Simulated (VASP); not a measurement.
## TaSeS: equation of state with PBEsol

Crystal: TaSeS.

```
Ta Se S
1.0
     3.43333    0.00000    0.00000
    -1.71666    2.97335    0.00000
     0.00000    0.00000    6.39995
Ta Se S
1 1 1
Direct
  0.00000 0.00000 0.01060
  0.66667 0.33333 0.74391
  0.33333 0.66667 0.24549
```

The cell comes from a database or a generator and needn't be the stable form of this composition.

```json
{"Program": "VASP 6.6.1", "Task": "equation of state", "Functional": "PBEsol", "Potentials or basis": "VASP PAW PBE potentials, release 64 (Ta_pv, Se, S)", "Cutoff": "520 eV", "k mesh": "9 × 9 × 4", "Occupations": "fermi-dirac, width 0.05 eV", "Spin": "no spin polarisation"}
```

```
Equilibrium volume                        : 20.98 Å³/atom
Bulk modulus at fixed shape and positions : 122 GPa
Pressure derivative of the bulk modulus   : 4.3
```

Energy against volume, from the lowest point:
```
volume (Å³/atom)  energy (meV/atom)
          20.471               4.84
          20.907               0.00
          21.342               2.17
          21.778              10.62
          22.213              24.72
          22.649              43.87
          23.085              67.56
```

All runs of the series together: 7.1 min on 1 thread of Intel(R) Xeon(R) Platinum 8175M CPU @ 2.50GHz (Skylake/Cascade Lake), with other jobs on the host.

Caveat: the cell was scaled at fixed shape and fractional positions, which overstates the stiffness of a crystal with free parameters, most of all of layers and chains; the PAW data sets were made with another functional, which shifts forces and pressure a little; this functional lacks dispersion, which binds the layers, so the pressure and a relaxed spacing across them are unreliable. Spin-orbit coupling is left out, which matters for the levels of Ta.
